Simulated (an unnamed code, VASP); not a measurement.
# AlGa8N9 (Al0.1Ga0.9N, wurtzite) in two plane-wave programs, part 2 of 2

Wanted: the spread between two codes on one cell, functional and k mesh. The cell is invented: As first built, before any earlier steps moved the atoms or strained the cell (in the runner's words): 3x3x2 conventional cells of the GaN type (72 atoms: 36 N, 4 Al, 32 Ga); Ga/Al share their sites, the best of 600 random draws by like-pair counts in two shells; start lattice by linear mixing of the end members' cells; atoms moved at random by 0.02 A. It may not be a known or stable phase. Of the first pair: The structure shown is the start of the unnamed-code relaxation below; VASP solves that cell, so the two are compared at the walk's first step.

VASP 6.6.1 and the unnamed code.

So far: The structure; the unnamed code: relaxation, PBE.

## (3) VASP: single point, PBE, start cell, pair 1

Level of this step: PBE; plane waves and PAW (N, Al, Ga_d); invented cell (VASP).

The same cell, functional and mesh now go to VASP, with its own data sets.

Lines of VASP's logs that name or quote its potential files are left out.

Input file INCAR:

```
SYSTEM = AlGa8N9
PREC = Accurate
ENCUT = 520
EDIFF = 1E-06
NELM = 120
ISMEAR = 0
SIGMA = 0.01
LREAL = Auto
ALGO = Normal
GGA = PE
NBANDS = 360
LORBIT = 11
LWAVE = .FALSE.
LCHARG = .FALSE.
ISIF = 2
LASPH = .TRUE.
GGA_COMPAT = .FALSE.
EFERMI = MIDGAP
KPAR = 8
```

Input file POSCAR:

```
AlGa8N9
1.0
    9.5199000000      0.0000000000      0.0000000000
   -4.7599500000      8.2444800000      0.0000000000
    0.0000000000      0.0000000000     10.2950000000
N Al Ga
36 4 32
Direct
    0.1111643014      0.2218454044      0.1882467217
    0.2217586526      0.1095642175      0.4372899466
    0.1123050958      0.2236648036      0.6841185041
    0.2207418257      0.1108499263      0.9361826129
    0.1131713985      0.5561781944      0.1849247207
    0.2228256102      0.4417015991      0.4376784847
    0.1120569849      0.5568695661      0.6863525983
    0.2212055431      0.4450371643      0.9358523555
    0.1101253695      0.8901107165      0.1834191355
    0.2231670470      0.7751610775      0.4391355027
    0.1097490962      0.8875514283      0.6843224866
    0.2216457181      0.7734629716      0.9355220981
    0.4399452253      0.2163750776      0.1886644002
    0.5579054618      0.1115776859      0.4361826129
    0.4478737563      0.2223790949      0.6877610491
    0.5553090077      0.1097461574      0.9375716367
    0.4403809201      0.5556323746      0.1851287033
    0.5578180491      0.4445156032      0.4383389995
    0.4440350598      0.5574153858      0.6874307916
    0.5555413423      0.4453403975      0.9358523555
    0.4465712221      0.8857684172      0.1875182127
    0.5585327422      0.7811165774      0.4350752793
    0.4401807437      0.8873573591      0.6893831957
    0.5546970671      0.7778780469      0.9368916950
    0.7772424934      0.2212146794      0.1888683827
    0.8897755695      0.1162353478      0.4353181156
    0.7777564814      0.2225367761      0.6869256921
    0.8892074349      0.1148889924      0.9352501214
    0.7729582380      0.5586161893      0.1867217096
    0.8919155610      0.4472204433      0.4397863040
    0.7751553119      0.5522119042      0.6873725109
    0.8926802297      0.4479724616      0.9334239922
    0.7815735347      0.8934341523      0.1916172899
    0.8925608615      0.7764346569      0.4354929577
    0.7782095663      0.8897104487      0.6868285576
    0.8886373022      0.7791758850      0.9373093735
    0.2244989982      0.4481786601      0.7511704711
    0.4450904471      0.8943195932      0.5005536668
    0.5574798081      0.7765316915      0.7475764934
    0.8902998220      0.7759252251      0.7494317630
    0.1109662897      0.2239073902      0.0008159301
    0.2198328803      0.1088849752      0.2483438562
    0.1175808729      0.2241742354      0.4987275376
    0.2220866965      0.1106194690      0.7498105877
    0.1115682121      0.5549046150      0.9973190869
    0.2248375464      0.4492339117      0.2519378339
    0.1133387132      0.5563237463      0.5002914036
    0.1121776289      0.8908748642      0.0009033511
    0.2213047978      0.7769198300      0.2495386110
    0.1115555809      0.8901349752      0.4983292861
    0.2261702452      0.7811044481      0.7503836814
    0.4474126943      0.2199653586      0.9955512385
    0.5539773702      0.1108014089      0.2468285576
    0.4456901894      0.2194195389      0.4951918407
    0.5577411021      0.1084968367      0.7498591549
    0.4433371809      0.5515447912      0.9993977659
    0.5506041682      0.4438484901      0.2501408451
    0.4431164809      0.5556202453      0.4975910636
    0.5525172901      0.4452797508      0.7509470617
    0.4433668859      0.8865446941      0.9980864497
    0.5555813732      0.7776718483      0.2480135988
    0.7748029425      0.2230583372      0.0025157844
    0.8914707299      0.1105709517      0.2479553181
    0.7745246841      0.2167874748      0.4995046139
    0.8857501720      0.1090669151      0.7474890724
    0.7773085483      0.5507199969      0.9996697426
    0.8852446472      0.4421139963      0.2507916464
    0.7768191449      0.5536067769      0.5013404565
    0.8882740717      0.4446854138      0.7499368626
    0.7764412421      0.8887158438      0.9995628946
    0.8879678647      0.7759252251      0.2519086935
    0.7785599488      0.8878061442      0.5017289947
```

Input file KPOINTS:

```
Automatic mesh
0
Gamma
2 2 2
0 0 0
```

PAW data sets: N, Al and Ga_d (PBE family, release 64).

Command:

```
mpirun -np 8 vasp_std
```

Numbers of over 12 decimals in the logs are rounded to 6 here.

Output:

```text
[banner, memory and clock lines left out]
running    8 mpi-ranks, on    1 nodes
[...]
|                                                                             |
|           W    W    AA    RRRRR   N    N  II  N    N   GGGG   !!!           |
|           W    W   A  A   R    R  NN   N  II  NN   N  G    G  !!!           |
|           W    W  A    A  R    R  N N  N  II  N N  N  G       !!!           |
|           W WW W  AAAAAA  RRRRR   N  N N  II  N  N N  G  GGG   !            |
|           WW  WW  A    A  R   R   N   NN  II  N   NN  G    G                |
|           W    W  A    A  R    R  N    N  II  N    N   GGGG   !!!           |
|                                                                             |
|     For optimal performance we recommend to set                             |
|       NCORE = 2 up to number-of-cores-per-socket                            |
|     NCORE specifies how many cores store one orbital (NPAR=cpu/NCORE).      |
|     This setting can greatly improve the performance of VASP for DFT.       |
|     The default, NCORE=1 might be grossly inefficient on modern             |
|     multi-core architectures or massively parallel machines. Do your        |
|     Unfortunately you need to use the default for GW and RPA                |
|     calculations (for HF NCORE is supported but not extensively tested      |
|     yet).                                                                   |
|                                                                             |

 LDA part: xc-table for (Slater+PW92), standard interpolation
 POSCAR, INCAR and KPOINTS ok, starting setup
[...]
entering main loop
       N       E                     dE             d eps       ncg     rms          rms(c)
DAV:   1     0.115411470778E+05    0.11541E+05   -0.21099E+05  5768   0.306E+03
DAV:   2     0.258713739177E+04   -0.89540E+04   -0.85130E+04  5760   0.887E+02
DAV:   3    -0.821003236991E+02   -0.26692E+04   -0.24858E+04  6888   0.319E+02
DAV:   4    -0.473486597503E+03   -0.39139E+03   -0.38031E+03  6608   0.123E+02
[...]
DAV:  19    -0.446708242985E+03   -0.41932E-05   -0.43076E-05  9736   0.277E-02    0.915E-03
DAV:  20    -0.446708243689E+03   -0.70460E-06   -0.17929E-05  6024   0.158E-02    0.668E-03
DAV:  21    -0.446708244039E+03   -0.34935E-06   -0.13078E-06  3632   0.253E-02
   1 F= -.44670824E+03 E0= -.44670824E+03  d E =0.000000E+00
```

Hardware: 8 MPI ranks of Intel Xeon 6975P-C (Granite Rapids), shared host.

From OUTCAR (step 3):

```text
 POSITION                                       TOTAL-FORCE (eV/Angst)
 -----------------------------------------------------------------------------------
      0.00230      1.82900      1.93800         0.145199      0.559228     -0.002653
      1.58960      0.90330      4.50190         0.338073      0.102182     -0.306826
      0.00450      1.84400      7.04300        -0.037848      0.842898      1.077558
      1.57380      0.91390      9.63800         0.292684      0.234681      0.357552
     -1.57000      4.58540      1.90380        -0.664114     -0.215439      0.415307
      0.01880      3.64160      4.50590        -0.112866      0.614351     -0.039469
     -1.58390      4.59110      7.06600         0.747074     -0.451934      0.816729
     -0.01250      3.66910      9.63460         0.417342     -0.165813     -0.666840
     -3.18850      7.33850      1.88830         0.275427     -0.478548      1.089329
     -1.56520      6.39080      4.52090         0.629920      1.122575     -0.048335
     -3.17990      7.31740      7.04510        -0.613895     -0.307209      0.947386
     -1.57160      6.37680      9.63120        -0.364329      0.798238      0.512011
      3.15830      1.78390      1.94230         0.106954      0.818535     -0.501295
      4.78010      0.91990      4.49050        -0.374997     -1.090926      0.179048
[...]
-----------------------------------------------------------------------------------
    total drift:                                0.009667      0.002366      0.050759

  FREE ENERGIE OF THE ION-ELECTRON SYSTEM (eV)
  ---------------------------------------------------
  free  energy   TOTEN  =      -446.7082440387 eV

  energy  without entropy=     -446.7082440387  energy(sigma->0) =     -446.70824404

[... 2 further parts left out ...]
[key lines of the parts left out:]
E-fermi :   6.6114
```

The run ends at a pressure of 7.17 GPa, with forces up to 2.2 eV/Å.

## (4) Differences

Known differences besides the potentials themselves: fixed occupations in the unnamed code, narrow Gaussian smearing in VASP; the cutoff is 420 eV in the unnamed code and 520 eV in VASP (PREC = Accurate, projectors in real space). Total energies have different zeros and are not compared.

Forces on 9 of the 72 atoms, those with the largest forces and the largest differences (eV/Å; atoms numbered as in POSCAR):

```tsv
atom	unnamed code x, y, z	VASP x, y, z
N3	-0.041, 0.824, 1.081	-0.038, 0.843, 1.078
N10	0.614, 1.121, -0.054	0.630, 1.123, -0.048
N22	-1.002, 0.078, 0.971	-1.016, 0.087, 0.974
N23	1.891, -0.036, -1.079	1.893, -0.048, -1.086
N24	0.302, -0.321, -0.955	0.300, -0.315, -0.974
N31	-0.147, 1.267, 0.657	-0.147, 1.282, 0.657
N32	-0.368, -0.689, 1.001	-0.368, -0.682, 0.989
N35	0.133, -1.313, 0.903	0.132, -1.325, 0.907
N36	0.178, -0.370, -0.845	0.176, -0.367, -0.865
```

The forces differ by 6.2 meV/Å r.m.s., which is 1.2 % of the r.m.s. force of 0.518 eV/Å (both taken over all components).

## (5) the unnamed code: relaxation, PBE

This run makes the geometry at which the two programs are then compared. The cell compared in this pair holds 837.35 Å³, against 808.02 Å³ for the pair before.

The structure compared here is the end of the unnamed-code relaxation.

This is the run of step 2 again, met here at its other cell.

## (6) VASP: single point, PBE, relaxed cell, pair 2

The same cell, functional and mesh now go to VASP, with its own data sets.

Edit INCAR of step 3 so:

```diff
@@ -2,3 +2,3 @@
 PREC = Accurate
-ENCUT = 520
+ENCUT = 600
 EDIFF = 1E-06
```

Input file POSCAR:

```
AlGa8N9
1.0
    9.6235240000      0.0003960000      0.0001710000
   -4.8114190000      8.3340320000      0.0001070000
    0.0001850000      0.0002410000     10.4402210000
N Al Ga
36 4 32
Direct
    0.1113000000      0.2224500000      0.1868200000
    0.2218700000      0.1107600000      0.4379400000
    0.1140300000      0.2278300000      0.6893000000
    0.2223900000      0.1109500000      0.9375500000
    0.1116100000      0.5557600000      0.1871000000
    0.2226500000      0.4444400000      0.4373000000
    0.1140000000      0.5525000000      0.6889700000
    0.2223100000      0.4443700000      0.9319300000
    0.1110200000      0.8882900000      0.1871800000
    0.2280100000      0.7805600000      0.4400800000
    0.1055500000      0.8858500000      0.6893100000
    0.2227200000      0.7778900000      0.9364000000
    0.4447700000      0.2220500000      0.1881400000
    0.5525400000      0.1048600000      0.4395200000
    0.4446400000      0.2222600000      0.6875300000
    0.5554600000      0.1106400000      0.9367500000
    0.4446300000      0.5561300000      0.1861800000
    0.5554800000      0.4449200000      0.4384000000
    0.4415300000      0.5583100000      0.6908500000
    0.5555700000      0.4442800000      0.9374500000
    0.4446400000      0.8884300000      0.1865900000
    0.5529700000      0.7803500000      0.4395100000
    0.4474700000      0.8858600000      0.6835600000
    0.5554200000      0.7779500000      0.9308300000
    0.7775400000      0.2219000000      0.1881000000
    0.8889800000      0.1102800000      0.4382000000
    0.7780600000      0.2221900000      0.6873400000
    0.8888900000      0.1109600000      0.9373800000
    0.7779600000      0.5558000000      0.1869000000
    0.8891900000      0.4446700000      0.4380600000
    0.7806700000      0.5610100000      0.6893400000
    0.8890000000      0.4442800000      0.9375400000
    0.7771700000      0.8881500000      0.1862200000
    0.8888300000      0.7779800000      0.4375600000
    0.7749100000      0.8829200000      0.6910000000
    0.8890600000      0.7777500000      0.9319900000
    0.2231800000      0.4451200000      0.7484300000
    0.4447900000      0.8884800000      0.4996400000
    0.5552200000      0.7773200000      0.7470800000
    0.8882100000      0.7777600000      0.7485500000
    0.1116800000      0.2231200000      0.9978500000
    0.2219500000      0.1108200000      0.2489100000
    0.1114500000      0.2225700000      0.5000800000
    0.2215000000      0.1109000000      0.7489500000
    0.1119300000      0.5553200000      0.9978100000
    0.2226600000      0.4445500000      0.2488000000
    0.1122400000      0.5560100000      0.4999100000
    0.1104100000      0.8880800000      0.9978600000
    0.2228800000      0.7778900000      0.2499300000
    0.1114000000      0.8884400000      0.4999700000
    0.2232800000      0.7773300000      0.7475600000
    0.4447000000      0.2219600000      0.9990300000
    0.5552000000      0.1100600000      0.2500200000
    0.4445500000      0.2213100000      0.4989200000
    0.5552000000      0.1092200000      0.7479400000
    0.4442000000      0.5563900000      0.9966600000
    0.5556600000      0.4449300000      0.2488900000
    0.4442100000      0.5565800000      0.5009100000
    0.5556000000      0.4459700000      0.7488200000
    0.4450000000      0.8882000000      0.9978000000
    0.5554900000      0.7777400000      0.2498700000
    0.7775600000      0.2219100000      0.9990000000
    0.8889400000      0.1104400000      0.2488500000
    0.7769800000      0.2212400000      0.4988800000
    0.8890300000      0.1101000000      0.7487700000
    0.7783500000      0.5564400000      0.9979000000
    0.8891600000      0.4447100000      0.2489000000
    0.7781000000      0.5560100000      0.5001900000
    0.8898300000      0.4451600000      0.7488600000
    0.7769200000      0.8876100000      0.9966800000
    0.8887400000      0.7777700000      0.2488900000
    0.7767100000      0.8880500000      0.5009300000
```

KPOINTS is that of step 3.

Command:

```
mpirun -np 8 vasp_std
```

Output:

```text
[banner, memory and clock lines left out]
running    8 mpi-ranks, on    1 nodes
[...]
[... a notice as in an earlier step ...]

|                                                                             |
|           W    W    AA    RRRRR   N    N  II  N    N   GGGG   !!!           |
|           W    W   A  A   R    R  NN   N  II  NN   N  G    G  !!!           |
|           W    W  A    A  R    R  N N  N  II  N N  N  G       !!!           |
|           W WW W  AAAAAA  RRRRR   N  N N  II  N  N N  G  GGG   !            |
|           WW  WW  A    A  R   R   N   NN  II  N   NN  G    G                |
|           W    W  A    A  R    R  N    N  II  N    N   GGGG   !!!           |
|                                                                             |
|     Inconsistent Bravais lattice types found for crystalline and            |
|     reciprocal lattice:                                                     |
|                                                                             |
[...]
|                                                                             |
|     Suggested SOLUTIONS:                                                    |
|      ) Refine the lattice parameters of your structure,                     |
|      ) and/or try changing SYMPREC.                                         |
|                                                                             |

 LDA part: xc-table for (Slater+PW92), standard interpolation
 POSCAR, INCAR and KPOINTS ok, starting setup
[...]
entering main loop
       N       E                     dE             d eps       ncg     rms          rms(c)
DAV:   1     0.123768365996E+05    0.12377E+05   -0.22889E+05  5784   0.330E+03
DAV:   2     0.283880430952E+04   -0.95380E+04   -0.90593E+04  5760   0.973E+02
DAV:   3    -0.184930716956E+02   -0.28573E+04   -0.26683E+04  6872   0.343E+02
DAV:   4    -0.461738812232E+03   -0.44325E+03   -0.43009E+03  6256   0.132E+02
[...]
DAV:  17    -0.448641976234E+03   -0.11357E-04   -0.13419E-04  7072   0.333E-02    0.627E-03
DAV:  18    -0.448641978307E+03   -0.20727E-05   -0.23215E-05  6488   0.250E-02    0.448E-03
DAV:  19    -0.448641978461E+03   -0.15390E-06   -0.24662E-06  4168   0.249E-02
   1 F= -.44864198E+03 E0= -.44864198E+03  d E =0.000000E+00
```

Hardware: 8 MPI ranks of Intel Xeon 6975P-C (Granite Rapids), shared host.

From OUTCAR (step 6):

```text
 POSITION                                       TOTAL-FORCE (eV/Angst)
 -----------------------------------------------------------------------------------
      0.00083      1.85399      1.95048         0.000693      0.000537      0.000226
      1.60234      0.92327      4.57224         0.000553     -0.000444     -0.000308
      0.00131      1.89895      7.19649         0.000151      0.020322      0.006262
      1.60652      0.92497      9.78828        -0.000013     -0.000209      0.000783
     -1.59988      4.63181      1.95344         0.001502     -0.000437      0.002028
      0.00437      3.70417      4.56559         0.000754     -0.000526     -0.000006
     -1.56110      4.60476      7.19308         0.016865     -0.009886      0.005205
      0.00153      3.70371      9.72964         0.000501     -0.001039     -0.021469
     -3.20550      7.40313      1.95431        -0.001090     -0.000574      0.001642
     -1.56126      6.50541      4.59465         0.017725      0.009324      0.008398
     -3.24631      7.38291      7.19666        -0.018120     -0.010743      0.006047
     -1.59923      6.48327      9.77634         0.001122      0.000343      0.001835
      3.21191      1.85079      1.96432         0.000355     -0.001090      0.002028
      4.81294      0.87423      4.58879        -0.000326     -0.020671      0.006957
[...]
-----------------------------------------------------------------------------------
    total drift:                               -0.003709      0.003598     -0.024327

  FREE ENERGIE OF THE ION-ELECTRON SYSTEM (eV)
  ---------------------------------------------------
  free  energy   TOTEN  =      -448.6419784610 eV

  energy  without entropy=     -448.6419784610  energy(sigma->0) =     -448.64197846
```

The run ends at a pressure of -0.10 GPa, with forces up to 0.027 eV/Å.

## (7) Side by side

What differs besides the data sets and the points named for the pairs above, as far as they apply: the cutoff is 420 eV in the unnamed code and 600 eV in VASP (PREC = Accurate, projectors in real space). Total energies have different zeros and are not compared.

The two programs side by side:

```tsv
quantity	unnamed code	VASP	difference
pressure (GPa)	0.01	-0.10	+0.10
gap on the k mesh (eV)	1.937	1.943	-0.006
```

The largest component of a force difference here is 22 meV/Å. A gap on the mesh is an upper bound, since the band edges may lie between its points.

## (8) Summary of results

| Quantity | Value |
| --- | --- |
| r.m.s. force difference (single point, PBE, start cell, pair 1) | 1.2 % of the r.m.s. force |
| difference in gap on the k mesh (single point, PBE, relaxed cell, pair 2) | -0.0056 eV |

**Reading.** The r.m.s. force difference is 1.2 % of the r.m.s. force (single point, PBE, start cell, pair 1), within the 3 % picked in this series as the mark of a large difference. How closely two codes agree says nothing of how well the functional describes the real material.

[Lines on the potential files, build, host, timing and source positions are cut from VASP's logs without a mark.]

[Logs are printed without paths, hosts, clocks, repeated set-up lines and the standing remarks that a program may print on its own settings, such as how far it seeks lower states.]

[Hosts, paths, dates, database ids (printed as entryN), source tags and the programs' standing remarks are cut or masked in the printed files.]

[VASP runs that did not converge can be left out without a line of their own.]
